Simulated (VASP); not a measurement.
# Adsorption of I2 on the (1 1 0) face of CaF2, part 3 of 11

Does I2 stick to the (1 1 0) face of CaF2, and does it stay whole? The molecule starts over a bridge site, tilted. The start is a cell from a database of measured crystal structures.

VASP 6.6.1, plane waves and PAW; the level of theory is named at each step.

So far. Step 2 (Relaxing the slab): The run ended after 9 ionic steps, 0.320 eV below its first step, once the forces on the free atoms met EDIFFG = -0.03.

**3. Potential and states of the slab (continued)**

Level of this step: r2SCAN; plane waves and PAW (Ca_pv, F) (VASP).

ELF in the cb plane at fractional x = 0.000, with atoms of Ca and F within 0.2 Å of it. It is the smooth field of the valence electrons, not physical close to the nuclei.

Ten even steps from '0' (0.00) to '9' (0.81), each cell a mean:
```
00000000000000020023212200120232120013300000
00000000000000023589851222313897322233200000
00000000000000345899993112127999721221000000
00000000000000535997896000049979930000000000
00000000000000235899995100048999840000000000
00000000000000123589873000026898620000000000
00000000000000210123210000001232100000200000
00000000000000100000000000000000000000000000
00000000000000112356652000013676410000000000
00000000000000224799985100037999730000000000
00000000000000445898896100049979940000000000
00000000000000235898894001038979820110001000
00000000000000024799971222215999512233100000
00000000000000041356621210221564121024300000
00000000000000000000002100120000120003400000
```
Columns run along c (16.0 Å, from fractional 0.02 to 0.64 of the cell), rows up along b (5.5 Å). Atoms in or near the plane, at fractional coordinates: Ca at (0.37, 0.00), Ca at (0.51, 0.00), F at (0.29, 0.75), F at (0.29, 0.25), F at (0.44, 0.75), F at (0.44, 0.25).

The map of layer states is cut here 0.5 eV above the Fermi level, so it leaves out the states above that.

The vacuum level lies 7.00 eV above the highest filled level at the upper face; the two faces differ by 0.71 eV, the step that the slab's dipole of 0.164 e·Å makes.

VASP counts the dipole in electrons times Å, so a positive number points the physical dipole along −c.

The program found no field-free point at its default tolerance, but its printed level agrees with the flat part of the planar average.

**4. The free molecule**

This step: r2SCAN; plane waves and PAW (I) (VASP 6.6.1).

System of this step: I2. The cell holds 2 atoms: 2 I. Cell: a = 13.000 Å, b = 12.500 Å, c = 14.000 Å, α = 90.0°, β = 90.0°, γ = 90.0°. Vacuum lies along a, b and c.

The adsorption energy needs the molecule on its own, relaxed in a large box with the same cutoff and functional.

Contents of INCAR:

```
SYSTEM = I
PREC = Normal
ENCUT = 400
EDIFF = 1E-05
NELM = 120
ISMEAR = 0
SIGMA = 0.01
LREAL = Auto
ALGO = Normal
METAGGA = R2SCAN
LASPH = .TRUE.
NBANDS = 13
LORBIT = 11
LWAVE = .FALSE.
LCHARG = .FALSE.
NCORE = 4
IBRION = 2
NSW = 40
ISIF = 2
EDIFFG = -0.03
POTIM = 0.4
MAXMIX = 40
ISYM = 0
```

Contents of POSCAR:

```
I
1.0
   13.0000000000      0.0000000000      0.0000000000
    0.0000000000     12.5000000000      0.0000000000
    0.0000000000      0.0000000000     14.0000000000
I
2
Direct
    0.4271320600      0.4703480300      0.5668249900
    0.5728679400      0.5296519700      0.4331750100
```

Contents of KPOINTS:

```
Automatic mesh
0
Gamma
1 1 1
0 0 0
```

Potentials, in the order of the species: I (PBE family, release 64).

Run with:

```console
mpirun -np 4 vasp_gam
```

What it wrote:

```text
[banner, memory and clock lines left out]
running    4 mpi-ranks, on    1 nodes
 distrk:  each k-point on    4 cores,    1 groups
 distr:  one band on    4 cores,    1 groups

 POSCAR found type information on POSCAR I
 POSCAR found :  1 types and       2 ions
|                                                                             |
|               ----> ADVICE to this user running VASP <----                  |
|                                                                             |
|     You have a (more or less) 'small supercell' and for smaller cells       |
|     it is recommended to use the reciprocal-space projection scheme!        |
|     The real-space optimization is not efficient for small cells and it     |
|     is also less accurate ...                                               |
|     Therefore, set LREAL=.FALSE. in the INCAR file.                         |
|                                                                             |

 [... a notice as in an earlier step ...]

 LDA part: xc-table for (None), standard interpolation
 POSCAR, INCAR and KPOINTS ok, starting setup
 FFT: planning ... GRIDC
 FFT: planning ... GRID_SOFT
 FFT: planning ... GRID
 WAVECAR not read
 entering main loop
       N       E                     dE             d eps       ncg     rms          rms(c)
DAV:   1     0.816347679795E+02    0.81635E+02   -0.24155E+03    26   0.481E+02
DAV:   2    -0.945738613116E+01   -0.91092E+02   -0.87838E+02    44   0.706E+01
DAV:   3    -0.493555627606E+02   -0.39898E+02   -0.39853E+02    39   0.633E+01
DAV:   4    -0.510650877998E+02   -0.17095E+01   -0.17092E+01    36   0.188E+01
DAV:   5    -0.510915502964E+02   -0.26462E-01   -0.26461E-01    36   0.350E+00    0.495E+00
DAV:   6    -0.486360170143E+02    0.24555E+01   -0.38359E-01    31   0.375E+00    0.380E+00
DAV:   7    -0.485822542214E+02    0.53763E-01   -0.33063E-01    36   0.317E+00    0.688E-01
DAV:   8    -0.485826544502E+02   -0.40023E-03   -0.34748E-02    31   0.116E+00    0.282E-01
DAV:   9    -0.485851263110E+02   -0.24719E-02   -0.18170E-03    34   0.335E-01    0.191E-01
DAV:  10    -0.485913186472E+02   -0.61923E-02   -0.35853E-03    26   0.407E-01    0.779E-02
DAV:  11    -0.485923201319E+02   -0.10015E-02   -0.44553E-04    39   0.155E-01    0.690E-02
DAV:  12    -0.485956172476E+02   -0.32971E-02   -0.15496E-03    26   0.337E-01    0.101E-01
DAV:  13    -0.485963256019E+02   -0.70835E-03   -0.21889E-04    26   0.131E-01    0.687E-02
DAV:  14    -0.485968918117E+02   -0.56621E-03   -0.15161E-04    26   0.121E-01    0.182E-02
DAV:  15    -0.485972555545E+02   -0.36374E-03   -0.13814E-04    26   0.102E-01    0.143E-02
DAV:  16    -0.485973797478E+02   -0.12419E-03   -0.20021E-05    36   0.442E-02    0.530E-03
DAV:  17    -0.485974546414E+02   -0.74894E-04   -0.10596E-05    26   0.316E-02    0.542E-03
DAV:  18    -0.485974889743E+02   -0.34333E-04   -0.41049E-06    26   0.219E-02    0.325E-03
DAV:  19    -0.485974991277E+02   -0.10153E-04   -0.12302E-06    26   0.126E-02    0.368E-03
DAV:  20    -0.485975015162E+02   -0.23885E-05   -0.19874E-07    28   0.575E-03
   1 F= -.48597502E+02 E0= -.48597502E+02  d E =-.485975E+02
 curvature:   0.00 expect dE= 0.000E+00 dE for cont linesearch  0.000E+00
 trial: gam= 0.00000 g(F)=  0.633E-01 g(S)=  0.000E+00 ort = 0.000E+00 (trialstep = 0.100E+01)
 search vector abs. value=  0.633E-01
 bond charge predicted
       N       E                     dE             d eps       ncg     rms          rms(c)
DAV:   1    -0.621614187534E+02   -0.13564E+02   -0.23584E+00    36   0.686E+00    0.143E+01
DAV:   2    -0.498156072727E+02    0.12346E+02   -0.13107E+03    31   0.150E+02    0.828E+00
DAV:   3    -0.487227685283E+02    0.10928E+01   -0.10709E+00    26   0.583E+00    0.377E+00
DAV:   4    -0.485616957018E+02    0.16107E+00   -0.20909E-01    36   0.234E+00    0.299E+00
DAV:   5    -0.485628743265E+02   -0.11786E-02   -0.20854E-02    31   0.882E-01    0.130E+00
DAV:   6    -0.485705600129E+02   -0.76857E-02   -0.56911E-03    26   0.394E-01    0.104E+00
DAV:   7    -0.485791694676E+02   -0.86095E-02   -0.21849E-03    31   0.242E-01    0.784E-01
DAV:   8    -0.485837868702E+02   -0.46174E-02   -0.77222E-04    31   0.155E-01    0.683E-01
DAV:   9    -0.485909913020E+02   -0.72044E-02   -0.11326E-03    26   0.160E-01    0.576E-01
DAV:  10    -0.485951729196E+02   -0.41816E-02   -0.23490E-04    31   0.730E-02    0.523E-01
DAV:  11    -0.486056327524E+02   -0.10460E-01   -0.99864E-04    26   0.132E-01    0.406E-01
DAV:  12    -0.486152434579E+02   -0.96107E-02   -0.65319E-04    39   0.115E-01    0.294E-01
DAV:  13    -0.486251488431E+02   -0.99054E-02   -0.65994E-04    26   0.117E-01    0.186E-01
DAV:  14    -0.486348768884E+02   -0.97280E-02   -0.66206E-04    26   0.104E-01    0.791E-02
DAV:  15    -0.486385282993E+02   -0.36514E-02   -0.12518E-04    34   0.494E-02    0.349E-02
DAV:  16    -0.486398811826E+02   -0.13529E-02   -0.24105E-05    36   0.226E-02    0.140E-02
DAV:  17    -0.486403284042E+02   -0.44722E-03   -0.62696E-06    26   0.154E-02    0.673E-03
DAV:  18    -0.486404167848E+02   -0.88381E-04   -0.83295E-07    18   0.926E-03    0.446E-03
DAV:  19    -0.486404466734E+02   -0.29889E-04   -0.65701E-07    28   0.785E-03    0.602E-04
DAV:  20    -0.486404536290E+02   -0.69557E-05   -0.31070E-07    18   0.608E-03
   2 F= -.48640454E+02 E0= -.48640454E+02  d E =-.429521E-01
 trial-energy change:   -0.042952  1 .order   -0.041383   -0.063279   -0.019488
 step:   1.3452(harm=  1.4450)  dis= 0.03215  next Energy=   -48.643882 (dE=-0.464E-01)
 bond charge predicted
       N       E                     dE             d eps       ncg     rms          rms(c)
DAV:   1    -0.486404800091E+02   -0.33336E-04   -0.28047E-01    26   0.238E+00    0.454E-01
DAV:   2    -0.487944497846E+02   -0.15397E+00   -0.97051E-02    31   0.126E+00    0.121E+00
DAV:   3    -0.487032314592E+02    0.91218E-01   -0.13684E-02    26   0.614E-01    0.771E-01
DAV:   4    -0.486613224605E+02    0.41909E-01   -0.70261E-03    31   0.306E-01    0.433E-01
DAV:   5    -0.486463597524E+02    0.14963E-01   -0.37246E-03    31   0.218E-01    0.176E-01
DAV:   6    -0.486443118347E+02    0.20479E-02   -0.75285E-04    39   0.102E-01    0.628E-02
DAV:   7    -0.486441991196E+02    0.11272E-03   -0.82126E-05    31   0.377E-02    0.244E-02
DAV:   8    -0.486442193061E+02   -0.20187E-04   -0.23466E-05    31   0.198E-02    0.630E-03
DAV:   9    -0.486442291071E+02   -0.98010E-05   -0.18311E-06    28   0.107E-02
   3 F= -.48644229E+02 E0= -.48644229E+02  d E =-.467276E-01
 curvature:  -0.69 expect dE=-0.209E-04 dE for cont linesearch -0.198E-04
 trial: gam=-0.02085 g(F)=  0.305E-04 g(S)=  0.000E+00 ort = 0.135E-02 (trialstep = 0.107E+01)
 search vector abs. value=  0.168E-05
 reached required accuracy - stopping structural energy minimisation
```

It took 98 s on 4 MPI ranks of Intel Xeon Platinum 8488C (Sapphire Rapids), shared host; peak memory 1.1 GiB; 6.4 min of CPU time.

Parts of OUTCAR (step 4):

```text
 Found      1 irreducible k-points:

   k-points           NKPTS =      1   k-points in BZ     NKDIM =      1   number of bands    NBANDS=     13

   dimension x,y,z NGX =    64 NGY =   64 NGZ =   70
   dimension x,y,z NGXF=   128 NGYF=  128 NGZF=  140

   ENCUT  =  400.0 eV  29.40 Ry    5.42 a.u.  21.20 20.38 22.83*2*pi/ulx,y,z

   NELECT =      14.0000    total number of electrons

 E-fermi :  -6.1512

 k-point     1 :       0.0000    0.0000    0.0000
  band No.  band energies     occupation
    ...
      3      -9.6639      2.00000
      4      -7.9075      2.00000
      5      -7.9068      2.00000
      6      -6.2115      2.00000
      7      -6.2107      2.00000
      8      -4.0555      0.00000
      9       0.0881      0.00000
     10       0.8227      0.00000
     11       0.9534      0.00000
     12       1.0560      0.00000
    ...

  Total       -0.0242778     -0.0506750     -0.0321422     -0.0104896      0.0149230      0.0296147
  in kB       -0.0170978     -0.0356880     -0.0226363     -0.0073874      0.0105096      0.0208563
  external PRESSURE =      -0.0251407 kB  Pullay stress =       0.0000000 kB

  energy-cutoff  :      400.00
  volume of cell :     2275.00
      direct lattice vectors                 reciprocal lattice vectors
    13.000000000  0.000000000  0.000000000     0.076923077  0.000000000  0.000000000
     0.000000000 12.500000000  0.000000000     0.000000000  0.080000000  0.000000000
     0.000000000  0.000000000 14.000000000     0.000000000  0.000000000  0.071428571

 POSITION                                       TOTAL-FORCE (eV/Angst)
 -----------------------------------------------------------------------------------
      5.58486      5.89197      7.90366         0.014043      0.000711     -0.014036
      7.41514      6.60803      6.09634        -0.014043     -0.000711      0.014036
 -----------------------------------------------------------------------------------
    total drift:                                0.000007     -0.000011     -0.000004

  FREE ENERGIE OF THE ION-ELECTRON SYSTEM (eV)
  ---------------------------------------------------
  free  energy   TOTEN  =       -48.6442291071 eV

  energy  without entropy=      -48.6442291071  energy(sigma->0) =      -48.64422911

 total charge
# of ion       s       p       d       tot
------------------------------------------
    1        1.522   2.721   0.024   4.268
    2        1.522   2.721   0.024   4.268
--------------------------------------------------
tot          3.045   5.443   0.048   8.535

[... 1 part as in an earlier step ...]

[... 3 further parts left out ...]
```

CONTCAR:

```
I
   1.00000000000000
    13.0000000000000000    0.0000000000000000    0.0000000000000000
     0.0000000000000000   12.5000000000000000    0.0000000000000000
     0.0000000000000000    0.0000000000000000   14.0000000000000000
  I
     2
Direct
     0.4296049599852145    0.4713577033338208    0.5645472734546444
     0.5703950400147855    0.5286422966661792    0.4354527265453556
```

The steps of the relaxation:

| step | energy less that of the first step (eV) | largest force (eV/Å) |
| --- | --- | --- |
| 1 | 0.0000 | 0.9054 |
| 2 | -0.0430 | 0.2789 |
| 3 | -0.0467 | 0.0199 |

The atoms that moved most (Å):

| atom | dx | dy | dz | length |
| --- | --- | --- | --- | --- |
| I1 | 0.032 | 0.013 | -0.032 | 0.047 |
| I2 | -0.032 | -0.013 | 0.032 | 0.047 |

Final coordinates:

```cif
data_structure
_symmetry_space_group_name_H-M 'P 1'
_symmetry_Int_Tables_number 1
_cell_length_a 13.0000
_cell_length_b 12.5000
_cell_length_c 14.0000
_cell_angle_alpha 90.000
_cell_angle_beta 90.000
_cell_angle_gamma 90.000
_cell_volume 2275.00
loop_
_atom_site_label
_atom_site_type_symbol
_atom_site_fract_x
_atom_site_fract_y
_atom_site_fract_z
_atom_site_occupancy
I1 I 0.42960 0.47136 0.56455 1
I2 I 0.57040 0.52864 0.43545 1
```

Numbers from this step:

```
electronic cycles                                     : 49
electrons                                             : 14
free energy (TOTEN)                                   : -48.64 eV
gap between the highest filled and lowest empty level : 2.155 eV
```

The run ended after 3 ionic steps, 0.047 eV below its first step, once the forces on the free atoms met EDIFFG = -0.03.

Energy at zero smearing: -48.64423 eV.

(Continued in part 4 of 11.)

[Lines on the potential files, build, host, timing and source positions are cut from VASP's logs without a mark.]

[Logs are printed without paths, hosts, clocks, repeated set-up lines and the standing remarks that a program may print on its own settings, such as how far it seeks lower states.]

[Hosts, paths, dates, database ids (printed as entryN), source tags and the programs' standing remarks are cut or masked in the printed files.]

[Runs that stopped without an error message from VASP are left out.]

[In band tables of VASP the shares of atoms and orbitals are scaled to a sum of 1 inside the atoms' spheres.]
